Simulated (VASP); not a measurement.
# Cr2B (I4/mcm) in VASP: a series of runs

Runs on Cr2B. Level: r2SCAN. Tasks: single point.

Everything below comes from runs of VASP 6.6.1. Logs are shortened: lines on timing, memory, paths and dates and some standing lists are left out, and cuts for length are marked.

### Step 1. The cell of the first run

It takes space group I4/mcm (No. 140, tetragonal). The conventional cell has a = 5.109 Å, b = 5.109 Å, c = 4.244 Å, α = 90.00°, β = 90.00°, γ = 90.00°. Within 2.9 Å of Cr (site symmetry m2m) lie 4 B at 2.18 Å and 11 Cr at 2.40 to 2.72 Å. B (site symmetry 422) has 2 B at 2.12 Å and 8 Cr at 2.18 Å within 2.8 Å.

### Step 2. Single point, r2SCAN

Input file POSCAR:

```
Cr2B
1.0
   -2.5545196892      2.5545196892      2.1220053075
    2.5545196892     -2.5545196892      2.1220053075
    2.5545196892      2.5545196892     -2.1220053075
Cr B
4 2
Direct
    0.6660442694      0.1660442694      0.8320885389
    0.1660442694      0.3339557306      0.5000000000
    0.3339557306      0.8339557306      0.1679114611
    0.8339557306      0.6660442694      0.5000000000
    0.2500000000      0.2500000000      0.0000000000
    0.7500000000      0.7500000000      0.0000000000
```

Input file INCAR.step1:

```
SYSTEM = Cr2B
ALGO = Normal
EDIFF = 1E-4
ENCUT = 520
GGA = PE
ISMEAR = 0
LASPH = .True.
LCHARG = .False.
LREAL = .False.
LWAVE = .True.
NBANDS = 36
NELM = 100
PREC = Accurate
SIGMA = 0.1
```

Input file INCAR.step2:

```
SYSTEM = Cr2B
ALGO = Normal
EDIFF = 1E-6
ENCUT = 520
ISIF = 2
ISMEAR = 0
ISTART = 1
LASPH = .True.
LCHARG = .True.
LELF = .True.
LMIXTAU = .True.
LREAL = .False.
LVHAR = .True.
LWAVE = .False.
METAGGA = R2SCAN
NBANDS = 36
NELM = 100
PREC = Accurate
SIGMA = 0.1
```

Input file KPOINTS:

```
k-points
0
Gamma
  12 12 12
  0 0 0
```

Potentials or basis: VASP PAW PBE potentials, release 64 (Cr_pv, B).

Launch:

```
$ cat potpaw_PBE.64/Cr_pv/POTCAR potpaw_PBE.64/B/POTCAR > POTCAR
$ cp INCAR.step1 INCAR
$ mpirun -np 1 vasp_std > vasp.out
$ cp INCAR.step2 INCAR
$ mpirun -np 1 vasp_std > vasp.out
```

OUTCAR:

```text
SYSTEM = Cr2B
   EDIFF = 1E-6
   ENCUT = 520
   ISIF = 2
   ISMEAR = 0
   ISTART = 1
   LASPH = .True.
   LREAL = .False.
   METAGGA = R2SCAN
   NELM = 100
   PREC = Accurate

 ion  position               nearest neighbor table
   1  0.666  0.166  0.832-   5 2.18   6 2.18   5 2.18   6 2.18   3 2.40   3 2.44   3 2.44   2 2.69
                             4 2.69   4 2.69   2 2.69   2 2.72   4 2.72   4 2.72   2 2.72
   2  0.166  0.334  0.500-   6 2.18   5 2.18   5 2.18   6 2.18   4 2.40   4 2.44   4 2.44   3 2.69
                             1 2.69   3 2.69   1 2.69   1 2.72   3 2.72   3 2.72   1 2.72
   3  0.334  0.834  0.168-   5 2.18   6 2.18   5 2.18   6 2.18   1 2.40   1 2.44   1 2.44   4 2.69
                             2 2.69   4 2.69   2 2.69   4 2.72   2 2.72   4 2.72   2 2.72
   4  0.834  0.666  0.500-   5 2.18   6 2.18   6 2.18   5 2.18   2 2.40   2 2.44   2 2.44   3 2.69
                             1 2.69   3 2.69   1 2.69   1 2.72   3 2.72   1 2.72   3 2.72
   5  0.250  0.250  0.000-   6 2.12   6 2.12   1 2.18   3 2.18   2 2.18   2 2.18   4 2.18   4 2.18
                             1 2.18   3 2.18
   6  0.750  0.750  0.000-   5 2.12   5 2.12   1 2.18   3 2.18   2 2.18   4 2.18   2 2.18   4 2.18
                             3 2.18   1 2.18

  LATTYP: Found a body centered tetragonal cell.
 ALAT       =     5.1090393784
 C/A-ratio  =     0.8306866126

  Lattice vectors:

 A1 = (  -2.5545196892,   2.5545196892,   2.1220053075)
 A2 = (   2.5545196892,  -2.5545196892,   2.1220053075)
 A3 = (   2.5545196892,   2.5545196892,  -2.1220053075)

Analysis of symmetry for initial positions (statically):
=====================================================================
 Subroutine PRICEL returns:
 Original cell was already a primitive cell.

 Routine SETGRP: Setting up the symmetry group for a
 body centered tetragonal supercell.

 Subroutine GETGRP returns: Found 16 space group operations
 (whereof  8 operations were pure point group operations)
 out of a pool of 16 trial point group operations.

The static configuration has the point symmetry C_4h.
 The point group associated with its full space group is D_4h.

Analysis of symmetry for dynamics (positions and initial velocities):
=====================================================================
 Subroutine PRICEL returns:
 Original cell was already a primitive cell.

 Routine SETGRP: Setting up the symmetry group for a
 body centered tetragonal supercell.

 Subroutine GETGRP returns: Found 16 space group operations
 (whereof  8 operations were pure point group operations)
 out of a pool of 16 trial point group operations.

The dynamic configuration has the point symmetry C_4h.
 The point group associated with its full space group is D_4h.

 Subroutine INISYM returns: Found 16 space group operations
[... 112 lines left out ...]
   ISYM   =      2    0-nonsym 1-usesym 2-fastsym
   POTIM  = 0.5000    time-step for ionic-motion
   TEBEG  =    0.0;   TEEND  =   0.0 temperature during run
   PSTRESS=    0.0 pullay stress
   NELECT =      54.0000    total number of electrons
   NUPDOWN=      -1.0000    fix difference up-down
   EMIN   =  10.00;   EMAX   =-10.00  energy-range for DOS
   EFERMI =   0.00;   METHOD = LEGACY
   ISMEAR =     0;   SIGMA  =   0.10  broadening in eV -4-tet -1-fermi 0-gaus
   EFERMI_NEDOS =   21; number of points for ismear=-14 and -15
   IALGO  =     38    algorithm
   IMIX   =      4    mixing-type and parameters
     AMIX     =   0.40;   BMIX     =  1.00
     AMIX_MAG =   1.60;   BMIX_MAG =  1.00
  volume/ion in A,a.u.               =       9.23        62.30
  Fermi-wavevector in a.u.,A,eV,Ry     =   1.623296  3.067585 35.852582  2.635090
  Thomas-Fermi vector in A             =   2.716769
   LORBIT       =      0    0 simple, 1 ext, 2 COOP (PROOUT), +10 PAW based schemes
   METAGGA = R2SCAN    functional components
   LHFCALC =     F    Hartree Fock is set to
   AEXX    =    0.0000 exact exchange contribution
   IVDW    =     0    specifies the selected vdW correction
   LEPSILON=     F    determine dielectric tensor
   LRPA    =     F    only Hartree local field effects (RPA)
 non-spin polarized calculation
 Gauss-broadening in eV      SIGMA  =   0.10
  energy-cutoff  :      520.00
  volume of cell :       55.39
 maximum number of plane-waves:      1511
   NGX = 15   NGY = 15   NGZ = 15

 number of electron      54.0000004 magnetization

 Free energy of the ion-electron system (eV)
  ---------------------------------------------------
  ext. energy  EPLUGINS =         0.00000000
  ---------------------------------------------------
  free energy    TOTEN  =       -76.22298886 eV

  energy without entropy =      -76.20162862  energy(sigma->0) =      -76.21230874

 E-fermi :  10.9989     XC(G=0): -15.0866

 val. band max:       10.9929019257   @ k =  -0.2500  -0.3333   0.2500
 cond. band min:      10.9990808690   @ k =  -0.2500  -0.3333   0.1667
 fundamental gap:      0.0061789433
 Fermi energy:        10.9989206556

 k-point     1 :       0.0000    0.0000    0.0000
  band No.  band energies     occupation
      1     -33.9835      2.00000
      2     -33.9587      2.00000
      3     -33.9587      2.00000
      4     -33.9141      2.00000
      5     -33.9140      2.00000
      6     -33.8464      2.00000
[... 925 lines left out ...]
     35      13.6450      0.00000
     36      14.1378      0.00000

 [... further k-points ...]

------------------------ aborting loop because EDIFF is reached ----------------------------------------

  FORCE on cell =-STRESS in cart. coord.  units (eV):
  Direction    XX          YY          ZZ          XY          YZ          ZX
  --------------------------------------------------------------------------------------
  -------------------------------------------------------------------------------------
  Total        0.1571932      0.1571932      0.0653222      0.0000000      0.0000000      0.0000000
  in kB        4.5469406      4.5469406      1.8894972      0.0000000      0.0000000      0.0000000
  external PRESSURE =       3.6611261 kB  Pullay stress =       0.0000000 kB

 VOLUME and BASIS-vectors are now :
 -----------------------------------------------------------------------------
  energy-cutoff  :      520.00
  volume of cell :       55.39
      direct lattice vectors                 reciprocal lattice vectors
    -2.554519689  2.554519689  2.122005307     0.000000000  0.195731512  0.235626178
     2.554519689 -2.554519689  2.122005307     0.195731512  0.000000000  0.235626178
     2.554519689  2.554519689 -2.122005307     0.195731512  0.195731512  0.000000000

 POSITION                                       TOTAL-FORCE (eV/Angst)
 -----------------------------------------------------------------------------------
      0.84833      3.40285     -0.00000        -0.010126     -0.010126     -0.000000
      1.70619      0.84833      0.00000         0.010126     -0.010126      0.000000
      1.70619     -0.84833      2.12201         0.010126      0.010126      0.000000
      0.84833      1.70619      2.12201        -0.010126      0.010126      0.000000
      0.00000      0.00000      1.06100        -0.000000      0.000000      0.000000
      0.00000      0.00000      3.18301         0.000000      0.000000      0.000000
 -----------------------------------------------------------------------------------
    total drift:                                0.000000      0.000000     -0.000000

  FREE ENERGIE OF THE ION-ELECTRON SYSTEM (eV)
  ---------------------------------------------------
  free  energy   TOTEN  =       -76.2229888608 eV

  energy  without entropy=      -76.2016286249  energy(sigma->0) =      -76.21230874
```

OSZICAR.step1:

```text
N       E                     dE             d eps       ncg     rms          rms(c)
DAV:   1     0.666737535955E+03    0.66674E+03   -0.30075E+04 11760   0.184E+03
DAV:   2    -0.193883966336E+02   -0.68613E+03   -0.66606E+03 11740   0.551E+02
DAV:   3    -0.650513953603E+02   -0.45663E+02   -0.44252E+02 14152   0.151E+02
DAV:   4    -0.663636400791E+02   -0.13122E+01   -0.13013E+01 14272   0.245E+01
DAV:   5    -0.663939750090E+02   -0.30335E-01   -0.30303E-01 15776   0.362E+00    0.370E+01
DAV:   6    -0.555050067132E+02    0.10889E+02   -0.13674E+02 14992   0.807E+01    0.100E+01
DAV:   7    -0.538384230088E+02    0.16666E+01   -0.11925E+01 13784   0.269E+01    0.286E+00
DAV:   8    -0.537874830865E+02    0.50940E-01   -0.52833E-01 13368   0.373E+00    0.123E+00
DAV:   9    -0.537727391426E+02    0.14744E-01   -0.34012E-02 15244   0.118E+00    0.550E-01
DAV:  10    -0.537705191509E+02    0.22200E-02   -0.38911E-03 13912   0.582E-01    0.821E-02
DAV:  11    -0.537705352128E+02   -0.16062E-04   -0.16806E-04  9108   0.118E-01
   1 F= -.53770535E+02 E0= -.53757226E+02  d E =-.266185E-01
```

Wall time 31 min (1 thread of Oxide Virtual Turin-like, shared host); peak memory 0.33 GiB.

Results:

| Property | Result |
| --- | --- |
| Free energy | -76.2230 eV |
| Pressure | 0.4 GPa |
| Largest force | 0.014 eV/Å |
| Band gap on the k mesh | zero (bands 27 and 28 overlap by 0.61 eV) |

Forces in eV/Å, atoms in the order of the input:
```
Cr  -0.010 -0.010  0.000
Cr   0.010 -0.010  0.000
Cr   0.010  0.010  0.000
Cr  -0.010  0.010  0.000
B    0.000  0.000  0.000
B    0.000  0.000  0.000
```

Caveat: the PAW data sets were made with another functional, which shifts forces and pressure a little; the run has no spin polarisation.

### Step 3. Single point, r2SCAN

POSCAR is that of step 2.

Input file INCAR.step1:

```
  PREC = Accurate
  ENCUT = 520
  ISMEAR = 0
  SIGMA = 0.1
  LREAL = F
  LASPH = T
  NELM = 60
  NBANDS = 36
  GGA = PE
  ALGO = Normal
  EDIFF = 1E-4
  LWAVE = T
  LCHARG = F
```

Input file INCAR.step2:

```
  PREC = Accurate
  ENCUT = 520
  EDIFF = 1E-7
  ISMEAR = 0
  SIGMA = 0.1
  LREAL = F
  LASPH = T
  NELM = 60
  ALGO = Normal
  ISIF = 2
  LWAVE = F
  LCHARG = F
  METAGGA = R2SCAN
  LMIXTAU = T
  NBANDS = 36
  ISTART = 1
```

Input file KPOINTS:

```
Automatic mesh
0
Gamma
  12 12 12
```

Potentials or basis: VASP PAW PBE potentials, release 64 (Cr_pv, B).

Launch:

```
$ cat potpaw_PBE.64/Cr_pv/POTCAR potpaw_PBE.64/B/POTCAR > POTCAR
$ cp INCAR.step1 INCAR
$ mpirun -np 1 vasp_std > vasp.out
$ cp INCAR.step2 INCAR
$ mpirun -np 1 vasp_std > vasp.out
```

OUTCAR:

```text
PREC = Accurate
   ENCUT = 520
   EDIFF = 1E-7
   ISMEAR = 0
   LREAL = F
   LASPH = T
   NELM = 60
   ISIF = 2
   METAGGA = R2SCAN
   ISTART = 1

 ion  position               nearest neighbor table
   1  0.666  0.166  0.832-   5 2.18   6 2.18   5 2.18   6 2.18   3 2.40   3 2.44   3 2.44   2 2.69
                             4 2.69   4 2.69   2 2.69   2 2.72   4 2.72   4 2.72   2 2.72
   2  0.166  0.334  0.500-   6 2.18   5 2.18   5 2.18   6 2.18   4 2.40   4 2.44   4 2.44   3 2.69
                             1 2.69   3 2.69   1 2.69   1 2.72   3 2.72   3 2.72   1 2.72
   3  0.334  0.834  0.168-   5 2.18   6 2.18   5 2.18   6 2.18   1 2.40   1 2.44   1 2.44   4 2.69
                             2 2.69   4 2.69   2 2.69   4 2.72   2 2.72   4 2.72   2 2.72
   4  0.834  0.666  0.500-   5 2.18   6 2.18   6 2.18   5 2.18   2 2.40   2 2.44   2 2.44   3 2.69
                             1 2.69   3 2.69   1 2.69   1 2.72   3 2.72   1 2.72   3 2.72
   5  0.250  0.250  0.000-   6 2.12   6 2.12   1 2.18   3 2.18   2 2.18   2 2.18   4 2.18   4 2.18
                             1 2.18   3 2.18
   6  0.750  0.750  0.000-   5 2.12   5 2.12   1 2.18   3 2.18   2 2.18   4 2.18   2 2.18   4 2.18
                             3 2.18   1 2.18

  LATTYP: Found a body centered tetragonal cell.
 ALAT       =     5.1090393784
 C/A-ratio  =     0.8306866126

  Lattice vectors:

[... 198 lines left out ...]
      2     -33.9587      2.00000
      3     -33.9587      2.00000
      4     -33.9141      2.00000
      5     -33.9140      2.00000
      6     -33.8464      2.00000
[... 925 lines left out ...]
     35      13.6450      0.00000
     36      14.1357      0.00000

 [... further k-points ...]

------------------------ aborting loop because EDIFF is reached ----------------------------------------

  FORCE on cell =-STRESS in cart. coord.  units (eV):
  Direction    XX          YY          ZZ          XY          YZ          ZX
  --------------------------------------------------------------------------------------
  -------------------------------------------------------------------------------------
  Total        0.1578505      0.1578505      0.0659339      0.0000000      0.0000000      0.0000000
  in kB        4.5659535      4.5659535      1.9071923      0.0000000      0.0000000      0.0000000
  external PRESSURE =       3.6796998 kB  Pullay stress =       0.0000000 kB

 VOLUME and BASIS-vectors are now :
 -----------------------------------------------------------------------------
  energy-cutoff  :      520.00
  volume of cell :       55.39
      direct lattice vectors                 reciprocal lattice vectors
    -2.554519689  2.554519689  2.122005307     0.000000000  0.195731512  0.235626178
     2.554519689 -2.554519689  2.122005307     0.195731512  0.000000000  0.235626178
     2.554519689  2.554519689 -2.122005307     0.195731512  0.195731512  0.000000000

 POSITION                                       TOTAL-FORCE (eV/Angst)
 -----------------------------------------------------------------------------------
      0.84833      3.40285     -0.00000        -0.010146     -0.010146     -0.000000
      1.70619      0.84833      0.00000         0.010146     -0.010146      0.000000
      1.70619     -0.84833      2.12201         0.010146      0.010146      0.000000
      0.84833      1.70619      2.12201        -0.010146      0.010146      0.000000
      0.00000      0.00000      1.06100        -0.000000      0.000000      0.000000
      0.00000      0.00000      3.18301        -0.000000      0.000000      0.000000
 -----------------------------------------------------------------------------------
    total drift:                                0.000000      0.000000     -0.000000

  FREE ENERGIE OF THE ION-ELECTRON SYSTEM (eV)
  ---------------------------------------------------
  free  energy   TOTEN  =       -76.2229891083 eV

  energy  without entropy=      -76.2016289121  energy(sigma->0) =      -76.21230901
```

OSZICAR.step1:

```text
N       E                     dE             d eps       ncg     rms          rms(c)
DAV:   1     0.666737535955E+03    0.66674E+03   -0.30075E+04 11760   0.184E+03
DAV:   2    -0.193883966336E+02   -0.68613E+03   -0.66606E+03 11740   0.551E+02
DAV:   3    -0.650513953603E+02   -0.45663E+02   -0.44252E+02 14152   0.151E+02
DAV:   4    -0.663636400791E+02   -0.13122E+01   -0.13013E+01 14272   0.245E+01
DAV:   5    -0.663939750090E+02   -0.30335E-01   -0.30303E-01 15776   0.362E+00    0.370E+01
DAV:   6    -0.555050067132E+02    0.10889E+02   -0.13674E+02 14992   0.807E+01    0.100E+01
DAV:   7    -0.538384230088E+02    0.16666E+01   -0.11925E+01 13784   0.269E+01    0.286E+00
DAV:   8    -0.537874830865E+02    0.50940E-01   -0.52833E-01 13368   0.373E+00    0.123E+00
DAV:   9    -0.537727391426E+02    0.14744E-01   -0.34012E-02 15244   0.118E+00    0.550E-01
DAV:  10    -0.537705191509E+02    0.22200E-02   -0.38911E-03 13912   0.582E-01    0.821E-02
DAV:  11    -0.537705352128E+02   -0.16062E-04   -0.16806E-04  9108   0.118E-01
   1 F= -.53770535E+02 E0= -.53757226E+02  d E =-.266185E-01
```

Wall time 33 min (1 thread of Oxide Virtual Turin-like, shared host); peak memory 0.33 GiB.

What came out:

```
Free energy            : -76.2230 eV
Pressure               : 0.4 GPa
Largest force          : 0.014 eV/Å
Band gap on the k mesh : zero (bands 27 and 28 overlap by 0.61 eV)
```

Forces in eV/Å, atoms in the order of the input:
```
Cr  -0.010 -0.010  0.000
Cr   0.010 -0.010  0.000
Cr   0.010  0.010  0.000
Cr  -0.010  0.010  0.000
B    0.000  0.000  0.000
B    0.000  0.000  0.000
```

Stress tensor (GPa, compression positive):
```
0.46 0.00 0.00
0.00 0.46 0.00
0.00 0.00 0.19
```

Caveat: the PAW data sets were made with another functional, which shifts forces and pressure a little; the run has no spin polarisation. Spin polarisation is off, so any magnetic state and its effect on volume and gap are missing.
